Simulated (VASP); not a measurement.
# Li12V4O15 (a cell with a defect) (V_O2) in VASP: a series of runs, part 2 of 2

VASP 6.6.1. Earlier steps stand in the parts before.

### Step 3. Single point, LDA, collinear spin

The input, INCAR:

```
SYSTEM = Li12V4O15
PREC = Accurate ; ENCUT = 520
EDIFF = 1E-6 ; ISMEAR = -1
SIGMA = 0.01 ; LREAL = Auto
LASPH = .TRUE. ; NELM = 150
ALGO = Normal ; ISIF = 2
LWAVE = .FALSE. ; LCHARG = .FALSE.
ISPIN = 2 ; MAGMOM = 0 0 0 0 0 0 0 0 0 0 0 0 0 0 0.57 0.01 0 0 0 0 0 0 0 -0.01 -0.01 0 0 0 0 -0.03 0
LORBIT = 11 ; NUPDOWN = 1.0
LMAXMIX = 4 ; GGA = CA
NBANDS = 114 ; NELECT = 177.0
```

The input, KPOINTS:

```
regular mesh
0
G
  1 1 1
  0 0 0
```

The input, POSCAR:

```
Li12V4O15
1.0
    0.0000000000      5.3281041000      4.8145778200
    6.1884963900      0.0000000000      4.8145778200
    6.1884963900      5.3281041000      0.0000000000
Li V O
12 4 15
Direct
    0.2209883291      0.8034798905      0.4594882395
    0.7068616562      0.2912934391      0.9494821357
    0.2993019019      0.2215767692      0.0178383492
    0.8217342232      0.6388500575      0.5580994570
    0.0368090441      0.4840856570      0.2803398453
    0.5167646323      0.9438232248      0.8630566224
    0.4457145690      0.5524059738      0.2106255125
    0.9820457660      0.0424404449      0.6984362306
    0.3189033275      0.6742522575      0.8276697871
    0.9247730532      0.2262117814      0.2757100987
    0.1639063665      0.3348757110      0.6652467396
    0.6621314103      0.8366704852      0.1670072388
    0.0737855409      0.9191645290      0.0895142281
    0.5805418708      0.4124205993      0.5827450716
    0.4250023271      0.1274370134      0.3744625801
    0.8954956748      0.5732769021      0.9286323951
    0.1086069305      0.0075667546      0.2170117995
    0.5837687301      0.5045731197      0.7254625170
    0.4087960724      0.2295548590      0.7490062902
    0.8854375077      0.7529044027      0.2723756531
    0.3118884745      0.7764516696      0.9973635449
    0.8312695246      0.2849244023      0.4943536539
    0.0007866618      0.5956092061      0.6818845465
    0.5020434993      0.1038229478      0.1535079604
    0.2574607889      0.3483862639      0.3980891956
    0.7763742004      0.8200384351      0.9062695816
    0.0968042176      0.4668893742      0.0350282189
    0.4869739741      0.6196148468      0.3762996626
    0.9809750200      0.1256022900      0.8823096008
    0.2616491086      0.9197432246      0.5821688644
    0.7207862308      0.3877552106      0.1141543135
```

Potentials or basis: VASP PAW LDA potentials, release 64 (Li_sv, V_sv, O).

Command:

```
$ cat potpaw_LDA.64/Li_sv/POTCAR potpaw_LDA.64/V_sv/POTCAR potpaw_LDA.64/O/POTCAR > POTCAR
$ mpirun -np 1 vasp_gam > vasp.out
```

OUTCAR:

```text
SYSTEM = Li12V4O15
   PREC = Accurate
   ENCUT = 520
   EDIFF = 1E-6
   ISMEAR = -1
   LREAL = Auto
   LASPH = .TRUE.
   NELM = 150
   ISIF = 2
   ISPIN = 2
   LORBIT = 11
   NUPDOWN = 1.0
   GGA = CA
   NELECT = 177.0

 ion  position               nearest neighbor table
   1  0.221  0.803  0.459-  30 1.87  17 1.96  28 1.96  23 2.06
   2  0.707  0.291  0.949-  29 1.89  24 1.89  18 1.90  31 1.95
   3  0.299  0.222  0.018-  24 1.85  19 1.91  27 1.91  17 1.95  10 2.49
   4  0.822  0.639  0.558-  20 1.81  23 1.81  18 1.84
   5  0.037  0.484  0.280-  25 1.85  20 1.91  27 1.91  22 1.95  10 2.49
   6  0.517  0.944  0.863-  19 1.81  26 1.81  21 1.84
   7  0.446  0.552  0.211-  28 1.89  25 1.89  21 1.90  31 1.95
   8  0.982  0.042  0.698-  30 1.87  22 1.96  29 1.96  26 2.06
   9  0.319  0.674  0.828-  30 1.85  18 1.95  21 1.95  27 2.07
  10  0.925  0.226  0.276-  17 1.85  22 1.85  31 1.96  27 2.02   3 2.49   5 2.49  16 2.52
  11  0.164  0.335  0.665-  19 1.88  25 1.89  29 1.90  23 1.94
  12  0.662  0.837  0.167-  20 1.88  24 1.89  28 1.90  26 1.94
  13  0.074  0.919  0.090-  29 1.69  17 1.70  20 1.71  21 1.71
  14  0.581  0.412  0.583-  28 1.69  22 1.70  19 1.71  18 1.71
  15  0.425  0.127  0.374-  24 1.72  25 1.72  30 1.80
  16  0.895  0.573  0.929-  23 1.70  26 1.70  27 1.70  31 1.74  10 2.52
  17  0.109  0.008  0.217-  13 1.70  10 1.85   3 1.95   1 1.96
  18  0.584  0.505  0.725-  14 1.71   4 1.84   2 1.90   9 1.95
  19  0.409  0.230  0.749-  14 1.71   6 1.81  11 1.88   3 1.91
  20  0.885  0.753  0.272-  13 1.71   4 1.81  12 1.88   5 1.91
  21  0.312  0.776  0.997-  13 1.71   6 1.84   7 1.90   9 1.95
  22  0.831  0.285  0.494-  14 1.70  10 1.85   5 1.95   8 1.96
  23  0.001  0.596  0.682-  16 1.70   4 1.81  11 1.94   1 2.06
  24  0.502  0.104  0.154-  15 1.72   3 1.85   2 1.89  12 1.89
  25  0.257  0.348  0.398-  15 1.72   5 1.85   7 1.89  11 1.89
  26  0.776  0.820  0.906-  16 1.70   6 1.81  12 1.94   8 2.06
  27  0.097  0.467  0.035-  16 1.70   3 1.91   5 1.91  10 2.02   9 2.07
  28  0.487  0.620  0.376-  14 1.69   7 1.89  12 1.90   1 1.96
  29  0.981  0.126  0.882-  13 1.69   2 1.89  11 1.90   8 1.96
  30  0.262  0.920  0.582-  15 1.80   9 1.85   1 1.87   8 1.87
  31  0.721  0.388  0.114-  16 1.74   7 1.95   2 1.95  10 1.96

  LATTYP: Found a face centered orthorhombic cell.
 ALAT       =     9.6291556400
 B/A-ratio  =     1.1066607082
 C/A-ratio  =     1.2853663647

  Lattice vectors:

 A1 = (   6.1884963900,  -5.3281041000,   0.0000000000)
 A2 = (   6.1884963900,   0.0000000000,   4.8145778200)
 A3 = (   0.0000000000,  -5.3281041000,   4.8145778200)

Analysis of symmetry for initial positions (statically):
=====================================================================
 Subroutine PRICEL returns:
 Original cell was already a primitive cell.

 Routine SETGRP: Setting up the symmetry group for a
 face centered orthorhombic supercell.

 Subroutine GETGRP returns: Found  1 space group operations
 (whereof  1 operations were pure point group operations)
 out of a pool of  8 trial point group operations.

The static configuration has the point symmetry C_1 .

Analysis of symmetry for dynamics (positions and initial velocities):
=====================================================================
 Subroutine PRICEL returns:
 Original cell was already a primitive cell.

 Routine SETGRP: Setting up the symmetry group for a
 face centered orthorhombic supercell.

 Subroutine GETGRP returns: Found  1 space group operations
 (whereof  1 operations were pure point group operations)
 out of a pool of  8 trial point group operations.

The dynamic configuration has the point symmetry C_1 .

[... 162 lines left out ...]
   EFERMI_NEDOS =   21; number of points for ismear=-14 and -15
   IALGO  =     38    algorithm
   IMIX   =      4    mixing-type and parameters
     AMIX     =   0.40;   BMIX     =  1.00
     AMIX_MAG =   1.60;   BMIX_MAG =  1.00
  volume/ion in A,a.u.               =      10.24        69.12
  Fermi-wavevector in a.u.,A,eV,Ry     =   1.347361  2.546143 24.699759  1.815381
  Thomas-Fermi vector in A             =   2.475118
   LORBIT       =     11    0 simple, 1 ext, 2 COOP (PROOUT), +10 PAW based schemes
   GGA     = CA    functional components
   LHFCALC =     F    Hartree Fock is set to
   AEXX    =    0.0000 exact exchange contribution
   IVDW    =     0    specifies the selected vdW correction
   LEPSILON=     F    determine dielectric tensor
   LRPA    =     F    only Hartree local field effects (RPA)
 spin polarized calculation
  energy-cutoff  :      520.00
  volume of cell :      317.50
 maximum number of plane-waves:      4283
 NGX is ok and might be reduce to    54
   NGX = 27   NGY = 29   NGZ = 31

 number of electron     176.9999999 magnetization       1.0000128

 Free energy of the ion-electron system (eV)
  ---------------------------------------------------
  ext. energy  EPLUGINS =         0.00000000
  ---------------------------------------------------
  free energy    TOTEN  =      -224.77145770 eV

  energy without entropy =     -224.77145770  energy(sigma->0) =     -224.77145770

 E-fermi :   0.8572     XC(G=0): -10.2405

 val. band max:        2.9362416684   @ k =   0.0000   0.0000   0.0000
 cond. band min:       3.7209536427   @ k =   0.0000   0.0000   0.0000
 fundamental gap:      0.7847119743
 Fermi energy:         3.2369597192

 spin component 1

 k-point     1 :       0.0000    0.0000    0.0000
  band No.  band energies     occupation
      1     -61.9733      1.00000
      2     -61.8670      1.00000
      3     -61.5623      1.00000
      4     -61.5621      1.00000
      5     -40.2295      1.00000
      6     -40.2291      1.00000
[... 92 lines left out ...]
     99       5.3025      0.00000
    100       5.9529      0.00000
 Fermi energy:         0.8571564888

 spin component 2

 k-point     1 :       0.0000    0.0000    0.0000
  band No.  band energies     occupation
      1     -61.8542      1.00000
      2     -61.5574      1.00000
      3     -61.5572      1.00000
      4     -61.2909      1.00000
      5     -40.2280      1.00000
      6     -40.2277      1.00000
[... 92 lines left out ...]
     99       5.4809      0.00000
    100       5.9925      0.00000
 [bands above 100 left out]

------------------------ aborting loop because EDIFF is reached ----------------------------------------

  FORCE on cell =-STRESS in cart. coord.  units (eV):
  Direction    XX          YY          ZZ          XY          YZ          ZX
  --------------------------------------------------------------------------------------
  -------------------------------------------------------------------------------------
  Total       -5.4143188      0.0069908    -10.3233970      0.0018027     -0.5792728      0.0039465
  in kB      -27.3217401      0.0352769    -52.0939349      0.0090968     -2.9231266      0.0199148
  external PRESSURE =     -26.4601327 kB  Pullay stress =       0.0000000 kB

 VOLUME and BASIS-vectors are now :
 -----------------------------------------------------------------------------
  energy-cutoff  :      520.00
  volume of cell :      317.50
      direct lattice vectors                 reciprocal lattice vectors
     0.000000000  5.328104100  4.814577820    -0.080795070  0.093842010  0.103851266
     6.188496390  0.000000000  4.814577820     0.080795070 -0.093842010  0.103851266
     6.188496390  5.328104100  0.000000000     0.080795070  0.093842010 -0.103851266

 POSITION                                       TOTAL-FORCE (eV/Angst)
 -----------------------------------------------------------------------------------
      7.81587      3.62565      4.93238        -0.292587     -0.167129     -0.100196
      7.67854      8.82517      4.80570        -0.047989      0.036597      0.092588
      1.48162      1.68976      2.50781        -0.019161     -0.058098     -0.027495
      7.40732      7.35190      7.03210         0.212635     -0.228700      0.119844
      4.73064      1.68980      2.50789         0.019770     -0.057474     -0.024984
     11.18187      7.35183      7.03211        -0.209563     -0.227655      0.128142
[... 23 lines left out ...]
      9.29458      4.49595      5.68791         0.001091     -0.047845      2.540526
      3.10607      4.44865      5.33716         0.002520     -0.293405     -0.155642
 -----------------------------------------------------------------------------------
    total drift:                               -0.015232      0.038090      0.011098

  FREE ENERGIE OF THE ION-ELECTRON SYSTEM (eV)
  ---------------------------------------------------
  free  energy   TOTEN  =      -224.7714576958 eV

  energy  without entropy=     -224.7714576958  energy(sigma->0) =     -224.77145770

 total charge

# of ion       s       p       d       tot
------------------------------------------
    1        2.023   0.081   0.000   2.105
    2        2.031   0.098   0.000   2.129
    3        2.030   0.097   0.000   2.128
    4        2.035   0.103   0.000   2.138
    5        2.030   0.097   0.000   2.128
    6        2.035   0.103   0.000   2.138
[... 23 lines left out ...]
   30        1.556   3.434   0.000   4.989
   31        1.556   3.444   0.000   5.000
--------------------------------------------------
tot         57.419  78.868  13.199 149.486

 magnetization (x)

# of ion       s       p       d       tot
------------------------------------------
    1       -0.000   0.000   0.000  -0.000
    2        0.000   0.000   0.000   0.000
    3       -0.000   0.000   0.000   0.000
    4        0.000   0.000   0.000   0.001
    5       -0.000   0.000   0.000   0.000
    6        0.000   0.000   0.000   0.001
[... 23 lines left out ...]
   30       -0.001  -0.029   0.000  -0.030
   31        0.001   0.001   0.000   0.002
--------------------------------------------------
tot          0.057  -0.021   0.711   0.747
```

Run time: 4.4 min. Hardware: 1 thread of Intel Xeon Platinum 8488C (Sapphire Rapids), shared host; peak memory 0.4 GiB.

What came out:

| Quantity | Value |
| --- | --- |
| Free energy | -224.7715 eV |
| Largest force | 3.222 eV/Å |
| Net moment | 1.00 μB per cell |
| Site moments | Li -0.00, +0.00; V +0.01, +0.75; O +0.00, -0.00, -0.01, -0.03 μB |
| Valence electrons inside the program's atomic spheres | Li 2.10, 2.13, 2.14, 2.11, 2.12; V 12.27, 11.80, 12.25; O 5.03, 5.04, 5.02, 4.99, 5.00 |

Forces on the atoms (eV/Å):
```
Li  -0.293 -0.167 -0.100
Li  -0.048  0.037  0.093
Li  -0.019 -0.058 -0.027
Li   0.213 -0.229  0.120
Li   0.020 -0.057 -0.025
Li  -0.210 -0.228  0.128
Li   0.049  0.041  0.099
Li   0.293 -0.168 -0.100
Li   0.000  0.359 -0.014
Li   0.003 -0.054 -0.384
Li   0.021  0.098  0.026
Li  -0.025  0.097  0.025
V    0.174  0.122 -0.275
V   -0.176  0.121 -0.278
V    0.001 -0.428 -3.194
V   -0.010 -0.163 -0.328
O    0.130  0.245  0.161
O    0.204  0.104 -0.101
O    0.247  0.062  0.009
O   -0.247  0.066  0.005
O   -0.203  0.102 -0.096
O   -0.131  0.242  0.157
O   -0.173  0.024  0.138
O    0.955  0.361  0.423
O   -0.954  0.361  0.424
O    0.176  0.027  0.133
O    0.001  0.247  0.302
O    0.133 -0.412  0.146
O   -0.133 -0.411  0.147
O    0.001 -0.048  2.541
O    0.003 -0.293 -0.156
```

Caveat: the k points lie up to 1.02 Å⁻¹ apart; the cell carries a net charge on a neutralising background, which shifts energy and pressure; the cell is charged against a uniform background, so pressure and absolute levels hang on convention; the cutoff is under 1.25 times the usual one of these potentials, so pressure, stress and relaxed cells hold a basis-set (Pulay) error; the total moment is fixed, so each spin has its own Fermi level.
